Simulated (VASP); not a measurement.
# CaMg (Pm-3m) in VASP: further runs

The runs below take CaMg through single point, with PBEsol.

All numbers are computed with VASP 6.6.1; they aren't measurements. Logs are shortened: lines on timing, memory, paths and dates and some standing lists are left out, and cuts for length are marked.

**1. Starting point**

It takes space group Pm-3m (No. 221, cubic). The conventional cell has a = 3.924 Å, b = 3.924 Å, c = 3.924 Å, α = 90.00°, β = 90.00°, γ = 90.00°. Ca (site symmetry m-3m) has 8 Mg at 3.40 Å as nearest neighbours. Mg (site symmetry m-3m) is surrounded by 8 Ca at 3.40 Å.

The cell comes from a database or a generator and needn't be the stable form of this composition.

**2. Single point, PBEsol**

Contents of INCAR:

```
ALGO = Fast
EDIFF = 1E-6
ENCUT = 520
GGA = PS
ISIF = 2
ISMEAR = 0
LASPH = True
LCHARG = False
LREAL = False
LWAVE = False
NBANDS = 13
NELM = 100
PREC = Accurate
SIGMA = 0.15
```

Contents of KPOINTS:

```
k-points
0
Gamma
  12 12 12
```

Contents of POSCAR:

```
CaMg
1.0
    3.9237699168      0.0000000000      0.0000000000
    0.0000000000      3.9237699168      0.0000000000
    0.0000000000      0.0000000000      3.9237699168
Ca Mg
1 1
Direct
    0.0000000000      0.0000000000      0.0000000000
    0.5000000000      0.5000000000      0.5000000000
```

Potentials or basis: VASP PAW PBE potentials, release 64 (Ca_sv, Mg).

On the command line:

```bash
$ cat potpaw_PBE.64/Ca_sv/POTCAR potpaw_PBE.64/Mg/POTCAR > POTCAR
$ mpirun -np 1 vasp_std > vasp.out
```

OUTCAR:

```text
EDIFF = 1E-6
   ENCUT = 520
   GGA = PS
   ISIF = 2
   ISMEAR = 0
   LASPH = True
   LREAL = False
   NELM = 100
   PREC = Accurate

 ion  position               nearest neighbor table
   1  0.000  0.000  0.000-   2 3.40   2 3.40   2 3.40   2 3.40   2 3.40   2 3.40   2 3.40   2 3.40

   2  0.500  0.500  0.500-   1 3.40   1 3.40   1 3.40   1 3.40   1 3.40   1 3.40   1 3.40   1 3.40

  LATTYP: Found a simple cubic cell.
 ALAT       =     3.9237699168

  Lattice vectors:

 A1 = (   3.9237699168,   0.0000000000,   0.0000000000)
 A2 = (   0.0000000000,   3.9237699168,   0.0000000000)
 A3 = (   0.0000000000,   0.0000000000,   3.9237699168)

Analysis of symmetry for initial positions (statically):
=====================================================================
 Subroutine PRICEL returns:
 Original cell was already a primitive cell.

 Routine SETGRP: Setting up the symmetry group for a
 simple cubic supercell.

 Subroutine GETGRP returns: Found 48 space group operations
 (whereof 48 operations were pure point group operations)
 out of a pool of 48 trial point group operations.

The static configuration has the point symmetry O_h .

Analysis of symmetry for dynamics (positions and initial velocities):
=====================================================================
 Subroutine PRICEL returns:
 Original cell was already a primitive cell.

 Routine SETGRP: Setting up the symmetry group for a
 simple cubic supercell.

 Subroutine GETGRP returns: Found 48 space group operations
 (whereof 48 operations were pure point group operations)
 out of a pool of 48 trial point group operations.

The dynamic configuration has the point symmetry O_h .

 Subroutine INISYM returns: Found 48 space group operations
 (whereof 48 operations are pure point group operations),
 and found     1 'primitive' translations

----------------------------------------------------------------------------------------

                                     Primitive cell

  volume of cell :      60.4102

  direct lattice vectors                    reciprocal lattice vectors
     3.923769917  0.000000000  0.000000000     0.254856941  0.000000000  0.000000000
     0.000000000  3.923769917  0.000000000     0.000000000  0.254856941  0.000000000
     0.000000000  0.000000000  3.923769917     0.000000000  0.000000000  0.254856941

  length of vectors
     3.923769917  3.923769917  3.923769917     0.254856941  0.254856941  0.254856941

  position of ions in fractional coordinates (direct lattice)
     0.000000000  0.000000000  0.000000000
     0.500000000  0.500000000  0.500000000

  ion indices of the primitive-cell ions
   primitive index   ion index
                 1           1
                 2           2

----------------------------------------------------------------------------------------

 KPOINTS: k-points

Automatic generation of k-mesh.
 Grid dimensions read from file:
 generate k-points for:   12   12   12

 Generating k-lattice:

  Cartesian coordinates                     Fractional coordinates (reciprocal lattice)
     0.021238078  0.000000000  0.000000000     0.083333333  0.000000000  0.000000000
     0.000000000  0.021238078  0.000000000     0.000000000  0.083333333  0.000000000
     0.000000000  0.000000000  0.021238078     0.000000000  0.000000000  0.083333333

  Length of vectors
     0.021238078  0.021238078  0.021238078

  Shift w.r.t. Gamma in fractional coordinates (k-lattice)
     0.000000000  0.000000000  0.000000000

 Subroutine IBZKPT returns following result:
 ===========================================

 Found     84 irreducible k-points:

 Following reciprocal coordinates:
            Coordinates               Weight
  0.000000  0.000000  0.000000      1.000000
  0.083333  0.000000  0.000000      6.000000
  0.166667  0.000000  0.000000      6.000000
  0.250000  0.000000  0.000000      6.000000
  0.333333  0.000000  0.000000      6.000000
  0.416667  0.000000  0.000000      6.000000
[... 16 lines left out ...]
  0.333333  0.333333  0.000000     12.000000
  0.416667  0.333333  0.000000     24.000000
 [... further k-points ...]
   k-points           NKPTS =     84   k-points in BZ     NKDIM =     84   number of bands    NBANDS=     13
   number of dos      NEDOS =    301   number of ions     NIONS =      2
   total plane-waves  NPLWV =  27000
   dimension x,y,z NGX =    30 NGY =   30 NGZ =   30
   dimension x,y,z NGXF=    60 NGYF=   60 NGZF=   60
   ions per type =               1   1
   NGX,Y,Z   is equivalent  to a cutoff of  12.71, 12.71, 12.71 a.u.
   NGXF,Y,Z  is equivalent  to a cutoff of  25.42, 25.42, 25.42 a.u.
 SYSTEM =  unknown system
   PREC   = accura    normal or accurate (medium, high low for compatibility)
   ISTART =      0    job   : 0-new  1-cont  2-samecut
   ICHARG =      2    charge: 1-file 2-atom 10-const
   ISPIN  =      1    spin polarized calculation?
   LNONCOLLINEAR =      F non collinear calculations
   LSORBIT =      F    spin-orbit coupling
   LASPH  =      T    aspherical Exc in radial PAW
   ENCUT  =  520.0 eV  38.22 Ry    6.18 a.u.   7.30  7.30  7.30*2*pi/ulx,y,z
   NELM   =    100;   NELMIN=  2; NELMDL= -5     # of ELM steps
   EDIFF  = 0.1E-05   stopping-criterion for ELM
   LREAL  =      F    real-space projection
   EDIFFG = 0.1E-04   stopping-criterion for IOM
   NSW    =      0    number of steps for IOM
   IBRION =     -1    ionic relax: 0-MD 1-quasi-New 2-CG
   NFREE  =      0    steps in history (QN), initial steepest desc. (CG)
   ISIF   =      2    stress and relaxation
   ISYM   =      2    0-nonsym 1-usesym 2-fastsym
   POTIM  = 0.5000    time-step for ionic-motion
   TEBEG  =    0.0;   TEEND  =   0.0 temperature during run
   PSTRESS=    0.0 pullay stress
   NELECT =      12.0000    total number of electrons
   NUPDOWN=      -1.0000    fix difference up-down
   EMIN   =  10.00;   EMAX   =-10.00  energy-range for DOS
   EFERMI =   0.00;   METHOD = LEGACY
   ISMEAR =     0;   SIGMA  =   0.15  broadening in eV -4-tet -1-fermi 0-gaus
   EFERMI_NEDOS =   21; number of points for ismear=-14 and -15
   IALGO  =     68    algorithm
   IMIX   =      4    mixing-type and parameters
     AMIX     =   0.40;   BMIX     =  1.00
     AMIX_MAG =   1.60;   BMIX_MAG =  1.00
  volume/ion in A,a.u.               =      30.21       203.83
  Fermi-wavevector in a.u.,A,eV,Ry     =   0.955209  1.805083 12.414284  0.912424
  Thomas-Fermi vector in A             =   2.084026
   LORBIT       =      0    0 simple, 1 ext, 2 COOP (PROOUT), +10 PAW based schemes
   GGA     = PS    functional components
   LHFCALC =     F    Hartree Fock is set to
   AEXX    =    0.0000 exact exchange contribution
   IVDW    =     0    specifies the selected vdW correction
   LEPSILON=     F    determine dielectric tensor
   LRPA    =     F    only Hartree local field effects (RPA)
 non-spin polarized calculation
 RMM-DIIS sequential band-by-band and
 Gauss-broadening in eV      SIGMA  =   0.15
  energy-cutoff  :      520.00
  volume of cell :       60.41
 maximum number of plane-waves:      1647
 NGX is ok and might be reduce to    30
   NGX = 15   NGY = 15   NGZ = 15

 number of electron      12.0000002 magnetization

 Free energy of the ion-electron system (eV)
  ---------------------------------------------------
  ext. energy  EPLUGINS =         0.00000000
  ---------------------------------------------------
  free energy    TOTEN  =        -4.04159375 eV

  energy without entropy =       -4.02312017  energy(sigma->0) =       -4.03235696

 E-fermi :   2.2404     XC(G=0):  -8.3383

 val. band max:        2.2311518250   @ k =   0.3333   0.3333   0.1667
 cond. band min:       2.2451872140   @ k =   0.2500   0.1667   0.0000
 fundamental gap:      0.0140353890
 Fermi energy:         2.2403550446

 k-point     1 :       0.0000    0.0000    0.0000
  band No.  band energies     occupation
      1     -38.9902      2.00000
      2     -20.0495      2.00000
      3     -20.0495      2.00000
      4     -20.0495      2.00000
      5      -2.9661      2.00000
      6       3.2495      0.00000
      7       3.2495      0.00000
      8       6.1609      0.00000
      9       6.1609      0.00000
     10       6.1609      0.00000
     11       6.3965      0.00000
     12       6.3965      0.00000
     13       6.3965      0.00000

 k-point     2 :       0.0833    0.0000    0.0000
  band No.  band energies     occupation
      1     -38.9899      2.00000
      2     -20.0550      2.00000
      3     -20.0490      2.00000
      4     -20.0490      2.00000
      5      -2.8916      2.00000
      6       3.1335      0.00000
      7       3.2902      0.00000
      8       5.7932      0.00000
      9       5.7932      0.00000
     10       6.1727      0.00000
     11       6.2132      0.00000
     12       6.8109      0.00000
     13       6.8109      0.00000

 k-point     3 :       0.1667    0.0000    0.0000
  band No.  band energies     occupation
      1     -38.9890      2.00000
      2     -20.0698      2.00000
      3     -20.0477      2.00000
      4     -20.0477      2.00000
      5      -2.6703      2.00000
      6       2.7334      0.00000
      7       3.4075      0.00000
      8       5.3870      0.00000
      9       5.3870      0.00000
     10       6.0016      0.00000
     11       6.2053      0.00000
     12       7.3607      0.00000
     13       7.3607      0.00000

 k-point     4 :       0.2500    0.0000    0.0000
  band No.  band energies     occupation
      1     -38.9878      2.00000
      2     -20.0900      2.00000
      3     -20.0460      2.00000
      4     -20.0460      2.00000
      5      -2.3088      2.00000
      6       2.0492      1.92853
      7       3.5847      0.00000
      8       5.0492      0.00000
      9       5.0492      0.00000
     10       6.0793      0.00000
     11       6.2507      0.00000
     12       7.9491      0.00000
     13       7.9491      0.00000

 k-point     5 :       0.3333    0.0000    0.0000
  band No.  band energies     occupation
      1     -38.9866      2.00000
      2     -20.1102      2.00000
      3     -20.0442      2.00000
      4     -20.0442      2.00000
      5      -1.8177      2.00000
      6       1.2207      2.00000
      7       3.7880      0.00000
      8       4.7964      0.00000
      9       4.7964      0.00000
     10       6.2973      0.00000
     11       6.3950      0.00000
     12       8.5676      0.00000
     13       8.5717      0.00000
[... 257 lines left out ...]
 k-point    22 :       0.5000    0.2500    0.0000
  band No.  band energies     occupation
      1     -38.9831      2.00000
      2     -20.1249      2.00000
      3     -20.0812      2.00000
      4     -20.0390      2.00000
      5      -0.3078      2.00000
      6       0.4567      2.00000
      7       3.2539      0.00000
      8       3.9069      0.00000
      9       4.8410      0.00000
     10       5.6327      0.00000
     11       6.9247      0.00000
     12       7.6483      0.00000
     13       8.3862      0.00000

 k-point    23 :       0.3333    0.3333    0.0000
  band No.  band energies     occupation
      1     -38.9831      2.00000
      2     -20.1036      2.00000
      3     -20.1021      2.00000
      4     -20.0390      2.00000
      5      -0.8197      2.00000
      6       1.8876      1.99912
      7       2.1880      1.37860
      8       4.0916      0.00000
      9       5.0615      0.00000
     10       5.3833      0.00000
     11       6.7975      0.00000
     12       7.0869      0.00000
     13       8.6596      0.00000

 k-point    24 :       0.4167    0.3333    0.0000
  band No.  band energies     occupation
      1     -38.9823      2.00000
      2     -20.1170      2.00000
      3     -20.1010      2.00000
      4     -20.0378      2.00000
      5      -0.3435      2.00000
      6       1.3188      2.00000
      7       2.4432      0.05577
      8       3.7614      0.00000
      9       5.0229      0.00000
     10       5.3590      0.00000
     11       6.8687      0.00000
     12       7.2443      0.00000
     13       8.3212      0.00000

 [... further k-points ...]

------------------------ aborting loop because EDIFF is reached ----------------------------------------

  FORCE on cell =-STRESS in cart. coord.  units (eV):
  Direction    XX          YY          ZZ          XY          YZ          ZX
  --------------------------------------------------------------------------------------
  -------------------------------------------------------------------------------------
  Total        0.0210039      0.0210039      0.0210039      0.0000000      0.0000000      0.0000000
  in kB        0.5570571      0.5570571      0.5570571      0.0000000      0.0000000      0.0000000
  external PRESSURE =       0.5570571 kB  Pullay stress =       0.0000000 kB

 VOLUME and BASIS-vectors are now :
 -----------------------------------------------------------------------------
  energy-cutoff  :      520.00
  volume of cell :       60.41
      direct lattice vectors                 reciprocal lattice vectors
     3.923769917  0.000000000  0.000000000     0.254856941  0.000000000  0.000000000
     0.000000000  3.923769917  0.000000000     0.000000000  0.254856941  0.000000000
     0.000000000  0.000000000  3.923769917     0.000000000  0.000000000  0.254856941

 POSITION                                       TOTAL-FORCE (eV/Angst)
 -----------------------------------------------------------------------------------
      0.00000      0.00000      0.00000         0.000000      0.000000      0.000000
      1.96188      1.96188      1.96188         0.000000      0.000000      0.000000
 -----------------------------------------------------------------------------------
    total drift:                                0.000000     -0.000000     -0.000000

  FREE ENERGIE OF THE ION-ELECTRON SYSTEM (eV)
  ---------------------------------------------------
  free  energy   TOTEN  =        -4.0415937509 eV

  energy  without entropy=       -4.0231201748  energy(sigma->0) =       -4.03235696
```

Run time: 35 s. Hardware: 1 thread of Intel Xeon Platinum 8488C (Sapphire Rapids), shared host; peak memory 0.21 GiB.

Results:

```
Free energy            : -4.0416 eV
Pressure               : 0.1 GPa
Band gap on the k mesh : none (metal or under the smearing width)
```

Levels at points of the mesh, in eV from the Fermi level:
```csv
k point,band 2,band 3,band 4,band 5,band 6,band 7,band 8,band 9,band 10,band 11
"(0.00, 0.00, 0.00)",-22.29,-22.29,-22.29,-5.21,1.01,1.01,3.92,3.92,3.92,4.16
"(0.50, 0.00, 0.00)",-22.37,-22.28,-22.28,-2.93,-2.46,1.79,2.35,2.35,4.10,4.69
"(0.50, 0.50, 0.00)",-22.36,-22.36,-22.28,-1.87,-0.29,-0.29,0.33,2.91,2.91,4.72
"(0.50, 0.50, 0.50)",-22.35,-22.35,-22.35,-0.32,-0.32,-0.32,1.55,2.78,2.78,2.78
```

Caveat: the PAW data sets were made with another functional, which shifts forces and pressure a little.

**3. Single point, PBEsol**

This run uses another cell than the first one, of 31.19 Å³/atom, 1.033 times its volume.

Contents of INCAR:

```
PREC = Accurate
ENCUT = 520
EDIFF = 1E-6
ISMEAR = 0
SIGMA = 0.1
LREAL = False
LASPH = True
NELM = 100
ALGO = Fast
ISIF = 2
LWAVE = False
LCHARG = True
GGA = PS
LELF = True
LVHAR = True
NBANDS = 13
```

Contents of KPOINTS:

```
regular mesh
0
Gamma
  4 4 4
```

Contents of POSCAR:

```
CaMg
1.0
    3.9661380000      0.0000000000      0.0000000000
    0.0000000000      3.9661380000      0.0000000000
    0.0000000000      0.0000000000      3.9661380000
Ca Mg
1 1
Direct
    0.0000000000      0.0000000000      0.0000000000
    0.5000000000      0.5000000000      0.5000000000
```

Potentials or basis: VASP PAW PBE potentials, release 64 (Ca_sv, Mg).

On the command line:

```bash
$ cat potpaw_PBE.64/Ca_sv/POTCAR potpaw_PBE.64/Mg/POTCAR > POTCAR
$ mpirun -np 1 vasp_std > vasp.out
```

Run time: 7 s. Hardware: 1 thread of Intel Xeon Platinum 8488C (Sapphire Rapids), shared host; peak memory 0.15 GiB.

The run converged. Its results:

| Item | Value |
| --- | --- |
| Free energy | -3.9416 eV |
| Pressure | -0.8 GPa |
| Band gap on the k mesh | none (metal or under the smearing width) |

Levels at points of the mesh, in eV from the Fermi level:
| k point | band 4 | band 5 | band 6 | band 7 | band 8 | band 9 |
| --- | --- | --- | --- | --- | --- | --- |
| (0.00, 0.00, 0.00) | -22.57 | -5.35 | 0.81 | 0.81 | 3.62 | 3.62 |
| (0.50, 0.00, 0.00) | -22.57 | -3.14 | -2.65 | 1.56 | 2.09 | 2.09 |
| (0.50, 0.50, 0.00) | -22.56 | -2.07 | -0.53 | -0.53 | 0.10 | 2.66 |
| (0.50, 0.50, 0.50) | -22.63 | -0.50 | -0.50 | -0.50 | 1.19 | 2.48 |

Caveat: the k mesh is coarse (spacing up to 0.40 Å⁻¹), so the values aren't converged; the PAW data sets were made with another functional, which shifts forces and pressure a little.
